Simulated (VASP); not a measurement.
# VSe2 with rev-vdW-DF2 + U: from relaxation to properties, part 2 of 9

What structure does VSe2 take at this level, and what are its properties? The start is a cell from a database of measured crystal structures.

VASP 6.6.1, plane waves and PAW; the level of theory is named at each step.

Still holding for the runs below: The k-mesh is coarse for a metal.

So far, largest spin moment in the PAW sphere (μB): step 2 (magnetic order: ferromagnetic) 1.32.

The database entry behind the starting cell differs from later determinations by our own check (c about 0.5 % long), so it need not match the best structure at ambient conditions.

## 3. Magnetic order: antiferromagnetic, q = (0, 0, 1/2)

This step: rev-vdW-DF2, DFT+U (V d 4 eV), spin-polarised from an antiferromagnetic start; plane waves and PAW (V_sv, Se) (VASP 6.6.1).

System of this step: VSe2. It takes space group P-3m1 (No. 164, trigonal). The conventional cell has a = 3.355 Å, b = 3.355 Å, c = 6.134 Å, α = 90.00°, β = 90.00°, γ = 120.00°. Nearest to V lie 6 Se at 2.47 Å. Se has 3 V at 2.47 Å nearest. Farther neighbours and most contacts between anions are not listed.

Next, a pattern with opposite moments, which needs a doubled cell; q is given in the reciprocal vectors of the primitive cell.

The input, INCAR:

```
SYSTEM = VSe2
PREC = Accurate
ENCUT = 400
EDIFF = 1E-06
NELM = 100
ISMEAR = 0
SIGMA = 0.05
LREAL = .FALSE.
ALGO = Normal
GGA = MK
AGGAC = 0
LUSE_VDW = .TRUE.
PARAM1 = 0.1234
PARAM2 = 0.711357
ZAB_VDW = -1.8867
LASPH = .TRUE.
NBANDS = 34
ISPIN = 2
MAGMOM = 2 -2 0 0 0 0
LDAU = .TRUE.
LDAUTYPE = 2
LDAUL = 2 -1
LDAUU = 4 0
LDAUJ = 0 0
LDAUPRINT = 1
LMAXMIX = 4
LORBIT = 11
LWAVE = .FALSE.
LCHARG = .FALSE.
KPAR = 8
ISIF = 2
```

The input, POSCAR:

```
VSe2
1.0
    3.3550000000      0.0000000000      0.0000000000
   -1.6775000000      2.9055152297      0.0000000000
    0.0000000000      0.0000000000     12.2680000000
V Se
2 4
Direct
    0.0000000000      0.0000000000      0.0000000000
    0.0000000000      0.0000000000      0.5000000000
    0.3333333333      0.6666666667      0.1250000000
    0.3333333333      0.6666666667      0.6250000000
    0.6666666667      0.3333333333      0.3750000000
    0.6666666667      0.3333333333      0.8750000000
```

The input, KPOINTS:

```
Automatic mesh
0
Gamma
8 8 2
0 0 0
```

Potentials, in the order of the species: V_sv and Se (PBE family, release 64).

Started as:

```
> mpirun -np 8 vasp_std
```

Log:

```text
[banner, memory and clock lines left out]
running    8 mpi-ranks, on    1 nodes
 distrk:  each k-point on    1 cores,    8 groups
 distr:  one band on    1 cores,    1 groups

 POSCAR found type information on POSCAR V Se
 POSCAR found :  2 types and       6 ions
 [... a notice as in an earlier step ...]

 [... a notice as in an earlier step ...]

 [... a notice as in an earlier step ...]

 LDA part: xc-table for (Slater+PW92), standard interpolation
 POSCAR, INCAR and KPOINTS ok, starting setup
 FFT: planning ... GRIDC
 FFT: planning ... GRID_SOFT
 FFT: planning ... GRID
 WAVECAR not read
 entering main loop
       N       E                     dE             d eps       ncg     rms          rms(c)
DAV:   1     0.448988790540E+03    0.44899E+03   -0.22137E+04  3120   0.116E+03
DAV:   2     0.115950332566E+02   -0.43739E+03   -0.41870E+03  3076   0.354E+02
DAV:   3    -0.225484984044E+02   -0.34144E+02   -0.33057E+02  3388   0.906E+01
DAV:   4    -0.234193426324E+02   -0.87084E+00   -0.86837E+00  3184   0.135E+01
DAV:   5    -0.234288965904E+02   -0.95540E-02   -0.95511E-02  3190   0.161E+00    0.302E+01
DAV:   6    -0.265410377596E+02   -0.31121E+01   -0.52431E+01  3176   0.605E+01    0.348E+01
DAV:   7    -0.195467016350E+02    0.69943E+01   -0.72955E+01  3198   0.717E+01    0.147E+01
DAV:   8    -0.180129731369E+02    0.15337E+01   -0.75552E+00  2842   0.151E+01    0.746E+00
DAV:   9    -0.176966865633E+02    0.31629E+00   -0.12881E+00  3068   0.707E+00    0.234E+00
DAV:  10    -0.177660350616E+02   -0.69348E-01   -0.39668E-01  2948   0.322E+00    0.137E+00
DAV:  11    -0.178088770262E+02   -0.42842E-01   -0.90618E-02  3008   0.196E+00    0.863E-01
DAV:  12    -0.178368416139E+02   -0.27965E-01   -0.31727E-02  2870   0.106E+00    0.506E-01
DAV:  13    -0.178487767880E+02   -0.11935E-01   -0.15472E-02  3064   0.608E-01    0.362E-01
DAV:  14    -0.178536426069E+02   -0.48658E-02   -0.82595E-03  2842   0.465E-01    0.209E-01
DAV:  15    -0.178547921830E+02   -0.11496E-02   -0.31002E-03  3062   0.320E-01    0.952E-02
DAV:  16    -0.178551364276E+02   -0.34424E-03   -0.47591E-04  2976   0.144E-01    0.673E-02
DAV:  17    -0.178552105702E+02   -0.74143E-04   -0.21249E-04  3032   0.114E-01    0.421E-02
DAV:  18    -0.178552081265E+02    0.24437E-05   -0.68348E-05  3106   0.521E-02    0.179E-02
DAV:  19    -0.178552043770E+02    0.37495E-05   -0.28663E-05  2844   0.272E-02    0.800E-03
DAV:  20    -0.178552084798E+02   -0.41028E-05   -0.21092E-06  1970   0.110E-02    0.504E-03
DAV:  21    -0.178552072112E+02    0.12686E-05   -0.66494E-07  1584   0.541E-03    0.236E-03
DAV:  22    -0.178552070545E+02    0.15675E-06   -0.20269E-07  1360   0.418E-03
   1 F= -.17855207E+02 E0= -.17854128E+02  d E =-.215834E-02  mag=     0.0000
```

Elapsed: 2.6 min, on 8 MPI ranks of AMD EPYC 7R43, shared host; peak memory 4.5 GiB; 20 min of CPU time.

OUTCAR, selected parts (step 3):

```text
  LATTYP: Found a hexagonal cell.
 ALAT       =     3.3550000000
 C/A-ratio  =     3.6566318927

The static configuration has the point symmetry D_3d.

 Found     20 irreducible k-points:

   k-points           NKPTS =     20   k-points in BZ     NKDIM =     20   number of bands    NBANDS=     34

   dimension x,y,z NGX =    24 NGY =   24 NGZ =   80
   dimension x,y,z NGXF=    48 NGYF=   48 NGZF=  160

   ENCUT  =  400.0 eV  29.40 Ry    5.42 a.u.   5.47  5.47 20.01*2*pi/ulx,y,z

   NELECT =      50.0000    total number of electrons

atom =   1  type =  1  l = 2

 onsite density matrix

spin component  1

  0.2680  0.0000  0.0000 -0.0653 -0.0000
  0.0000  0.3851 -0.0000 -0.0000 -0.0653
  0.0000 -0.0000  0.8340 -0.0000  0.0000
 -0.0653 -0.0000 -0.0000  0.3851 -0.0000
 -0.0000 -0.0653  0.0000 -0.0000  0.2680

spin component  2

  0.1638  0.0000  0.0000 -0.0973 -0.0000
  0.0000  0.2304 -0.0000 -0.0000 -0.0973
  0.0000 -0.0000  0.0572  0.0000  0.0000
 -0.0973 -0.0000  0.0000  0.2304 -0.0000
 -0.0000 -0.0973  0.0000 -0.0000  0.1638

 occupancies and eigenvectors

  o =  0.0572  v =  0.0000  0.0000  0.0000  0.0000  0.0000  0.0000  0.0000 -1.0000 -0.0000  0.0000      0.0000  0.0000  0.0000  0.0000  0.0000  0.0000  0.0000  0.0000  0.0000  0.0000
  o =  0.0943  v =  0.0000  0.0000  0.0000  0.0000  0.0000 -0.8135  0.0000  0.0000 -0.5815 -0.0000      0.0000  0.0000  0.0000  0.0000  0.0000  0.0000  0.0000  0.0000  0.0000  0.0000
  o =  0.0943  v =  0.0000  0.0000  0.0000  0.0000  0.0000  0.0000  0.5815  0.0000 -0.0000  0.8135      0.0000  0.0000  0.0000  0.0000  0.0000  0.0000  0.0000  0.0000  0.0000  0.0000
  o =  0.2389  v =  0.9131  0.0001 -0.0000  0.4077  0.0001  0.0000  0.0000  0.0000  0.0000  0.0000      0.0000  0.0000  0.0000  0.0000  0.0000  0.0000  0.0000  0.0000  0.0000  0.0000
  o =  0.2389  v = -0.0001  0.4077 -0.0000 -0.0001  0.9131  0.0000  0.0000  0.0000  0.0000  0.0000      0.0000  0.0000  0.0000  0.0000  0.0000  0.0000  0.0000  0.0000  0.0000  0.0000
  o =  0.2999  v =  0.0000  0.0000  0.0000  0.0000  0.0000 -0.5815  0.0000 -0.0000  0.8135  0.0000      0.0000  0.0000  0.0000  0.0000  0.0000  0.0000  0.0000  0.0000  0.0000  0.0000
  o =  0.2999  v =  0.0000  0.0000  0.0000  0.0000  0.0000  0.0000  0.8135 -0.0000  0.0000 -0.5815      0.0000  0.0000  0.0000  0.0000  0.0000  0.0000  0.0000  0.0000  0.0000  0.0000
  o =  0.4143  v =  0.4077  0.0001  0.0000 -0.9131 -0.0000  0.0000  0.0000  0.0000  0.0000  0.0000      0.0000  0.0000  0.0000  0.0000  0.0000  0.0000  0.0000  0.0000  0.0000  0.0000
  o =  0.4143  v = -0.0000  0.9131  0.0000  0.0001 -0.4077  0.0000  0.0000  0.0000  0.0000  0.0000      0.0000  0.0000  0.0000  0.0000  0.0000  0.0000  0.0000  0.0000  0.0000  0.0000
  o =  0.8340  v =  0.0000 -0.0000  1.0000 -0.0000  0.0000  0.0000  0.0000  0.0000  0.0000  0.0000      0.0000  0.0000  0.0000  0.0000  0.0000  0.0000  0.0000  0.0000  0.0000  0.0000

atom =   2  type =  1  l = 2

 onsite density matrix

spin component  1

  0.1638  0.0000  0.0000 -0.0973 -0.0000
  0.0000  0.2304 -0.0000 -0.0000 -0.0973
  0.0000 -0.0000  0.0572 -0.0000  0.0000
 -0.0973 -0.0000 -0.0000  0.2304 -0.0000
 -0.0000 -0.0973  0.0000 -0.0000  0.1638

spin component  2

 occupancies and eigenvectors

  o =  0.0572  v =  0.0000  0.0000 -1.0000 -0.0000  0.0000  0.0000  0.0000  0.0000  0.0000  0.0000      0.0000  0.0000  0.0000  0.0000  0.0000  0.0000  0.0000  0.0000  0.0000  0.0000
  o =  0.0943  v = -0.8135  0.0000  0.0000 -0.5815 -0.0000  0.0000  0.0000  0.0000  0.0000  0.0000      0.0000  0.0000  0.0000  0.0000  0.0000  0.0000  0.0000  0.0000  0.0000  0.0000
  o =  0.0943  v =  0.0000  0.5815  0.0000 -0.0000  0.8135  0.0000  0.0000  0.0000  0.0000  0.0000      0.0000  0.0000  0.0000  0.0000  0.0000  0.0000  0.0000  0.0000  0.0000  0.0000
  o =  0.2389  v =  0.0000  0.0000  0.0000  0.0000  0.0000  0.9131  0.0001 -0.0000  0.4077  0.0001      0.0000  0.0000  0.0000  0.0000  0.0000  0.0000  0.0000  0.0000  0.0000  0.0000
  o =  0.2389  v =  0.0000  0.0000  0.0000  0.0000  0.0000 -0.0001  0.4077 -0.0000 -0.0001  0.9131      0.0000  0.0000  0.0000  0.0000  0.0000  0.0000  0.0000  0.0000  0.0000  0.0000
  o =  0.2999  v = -0.5815  0.0000 -0.0000  0.8135  0.0000  0.0000  0.0000  0.0000  0.0000  0.0000      0.0000  0.0000  0.0000  0.0000  0.0000  0.0000  0.0000  0.0000  0.0000  0.0000
  o =  0.2999  v =  0.0000 -0.8135  0.0000 -0.0000  0.5815  0.0000  0.0000  0.0000  0.0000  0.0000      0.0000  0.0000  0.0000  0.0000  0.0000  0.0000  0.0000  0.0000  0.0000  0.0000
  o =  0.4143  v =  0.0000  0.0000  0.0000  0.0000  0.0000  0.4077  0.0001  0.0000 -0.9131 -0.0000      0.0000  0.0000  0.0000  0.0000  0.0000  0.0000  0.0000  0.0000  0.0000  0.0000
  o =  0.4143  v =  0.0000  0.0000  0.0000  0.0000  0.0000 -0.0000  0.9131  0.0000  0.0001 -0.4077      0.0000  0.0000  0.0000  0.0000  0.0000  0.0000  0.0000  0.0000  0.0000  0.0000
  o =  0.8340  v =  0.0000  0.0000  0.0000  0.0000  0.0000  0.0000 -0.0000  1.0000  0.0000  0.0000      0.0000  0.0000  0.0000  0.0000  0.0000  0.0000  0.0000  0.0000  0.0000  0.0000

 E-fermi :   5.6260

 spin component 1
 k-point     1 :       0.0000    0.0000    0.0000
  band No.  band energies     occupation
    ...
     19       3.2949      1.00000
     20       3.8479      1.00000
     21       5.1066      1.00000
     22       5.1391      1.00000
     23       5.1391      1.00000
     24       6.0616      0.00000
     25       6.0616      0.00000
     26       6.2849      0.00000
     27       6.2849      0.00000
     28       6.6266      0.00000
    ...

 k-point     2 :       0.1250    0.0000    0.0000
  band No.  band energies     occupation
    ...
     21       4.4899      1.00000
     22       4.5901      1.00000
     23       4.7543      1.00000
     24       5.1883      1.00000
     25       5.3820      1.00000
     26       5.9917      0.00000
     27       6.4690      0.00000
     28       6.7634      0.00000
     29       7.2029      0.00000
     30       7.7657      0.00000
    ...

 k-point     3 :       0.2500    0.0000    0.0000
  band No.  band energies     occupation
    ...
     21       3.5855      1.00000
     22       4.1022      1.00000
     23       4.3232      1.00000
     24       4.4701      1.00000
     25       4.6707      1.00000
     26       5.7856      0.00000
     27       6.4122      0.00000
     28       6.4252      0.00000
     29       7.2210      0.00000
     30       7.4435      0.00000
    ...

 k-point     4 :       0.3750   -0.0000    0.0000
  band No.  band energies     occupation
    ...
     21       3.2531      1.00000
     22       3.4157      1.00000
     23       3.9946      1.00000
     24       4.1900      1.00000
     25       4.4056      1.00000
     26       5.6337      0.41405
     27       6.0870      0.00000
     28       6.1215      0.00000
     29       7.3507      0.00000
     30       7.7579      0.00000
    ...

Total vdW correction in eV:      7.3892482

  Total        6.2817341      6.2817341      3.7877966     -0.0000000      0.0000000      0.0000000
  in kB       84.1590227     84.1590227     50.7466977     -0.0000000      0.0000000      0.0000000
  external PRESSURE =      73.0215810 kB  Pullay stress =       0.0000000 kB

  energy-cutoff  :      400.00
  volume of cell :      119.59
      direct lattice vectors                 reciprocal lattice vectors
     3.355000000  0.000000000  0.000000000     0.298062593  0.172086518  0.000000000
    -1.677500000  2.905515230  0.000000000     0.000000000  0.344173037  0.000000000
     0.000000000  0.000000000 12.268000000     0.000000000  0.000000000  0.081512879

 POSITION                                       TOTAL-FORCE (eV/Angst)
 -----------------------------------------------------------------------------------
      0.00000      0.00000      0.00000         0.000000     -0.000000     -0.000000
      0.00000      0.00000      6.13400         0.000000     -0.000000     -0.000000
     -0.00000      1.93701      1.53350         0.000000     -0.000000      0.599235
     -0.00000      1.93701      7.66750         0.000000     -0.000000      0.599235
      1.67750      0.96851      4.60050        -0.000000      0.000000     -0.599235
      1.67750      0.96851     10.73450        -0.000000      0.000000     -0.599235
 -----------------------------------------------------------------------------------
    total drift:                               -0.000000      0.000000      0.000000

  FREE ENERGIE OF THE ION-ELECTRON SYSTEM (eV)
  ---------------------------------------------------
  free  energy   TOTEN  =       -17.8552070545 eV

  energy  without entropy=      -17.8530487163  energy(sigma->0) =      -17.85412789

Total vdW correction in eV:      7.3892446

 total charge
# of ion       s       p       d       tot
------------------------------------------
    1        2.258   6.238   2.959  11.455
    2        2.258   6.238   2.959  11.455
    3        1.482   2.368   0.047   3.897
    4        1.482   2.368   0.047   3.897
    5        1.482   2.368   0.047   3.897
    6        1.482   2.368   0.047   3.897
--------------------------------------------------
tot         10.446  21.947   6.106  38.499

 magnetization (x)
# of ion       s       p       d       tot
------------------------------------------
    1        0.017   0.008   1.290   1.314
    2       -0.017  -0.008  -1.290  -1.314
    3       -0.003  -0.128   0.005  -0.126
    4        0.003   0.128  -0.005   0.126
    5        0.003   0.128  -0.005   0.126
    6       -0.003  -0.128   0.005  -0.126
--------------------------------------------------
tot          0.000   0.000   0.000   0.000

[... 1 part as in an earlier step ...]

[... 6 further parts left out ...]
```

Numbers from this step:

* SCF cycles: 22
* electrons: 50
* bands: 34
* irreducible k-points: 20
* free energy (TOTEN): -17.86 eV
* energy at zero smearing: -17.85 eV
* Fermi energy: 5.626 eV
* pressure: 7.302 GPa

Spin moment in the PAW sphere by atom:

```
atom  spin moment in the PAW sphere (μB)
  V1                                1.31
  V2                               -1.31
 Se3                               -0.13
 Se4                                0.13
 Se5                                0.13
 Se6                               -0.13
```

Force by atom:

```
atom  x (eV/Å)  y (eV/Å)  z (eV/Å)   size
  V1     0.000     0.000     0.000  0.000
  V2     0.000     0.000     0.000  0.000
 Se3     0.000     0.000     0.599  0.599
 Se4     0.000     0.000     0.599  0.599
 Se5     0.000     0.000    -0.599  0.599
 Se6     0.000     0.000    -0.599  0.599
```

The energy lies +0.8 meV an atom from the first pattern. The run ends antiferromagnetic with a largest moment of 1.31 μB, and the mesh shows no gap.

[end of part 2 of 9]

[Lines on the potential files, build, host, timing and source positions are cut from VASP's logs without a mark.]

[Logs are printed without paths, hosts, clocks, repeated set-up lines and the standing remarks that a program may print on its own settings, such as how far it seeks lower states.]

[Hosts, paths, dates, database ids (printed as entryN), source tags and the programs' standing remarks are cut or masked in the printed files.]

[A measured line is paired with the nearest computed mode of its activity, which favours agreement.]

[In band tables of VASP the shares of atoms and orbitals are scaled to a sum of 1 inside the atoms' spheres.]
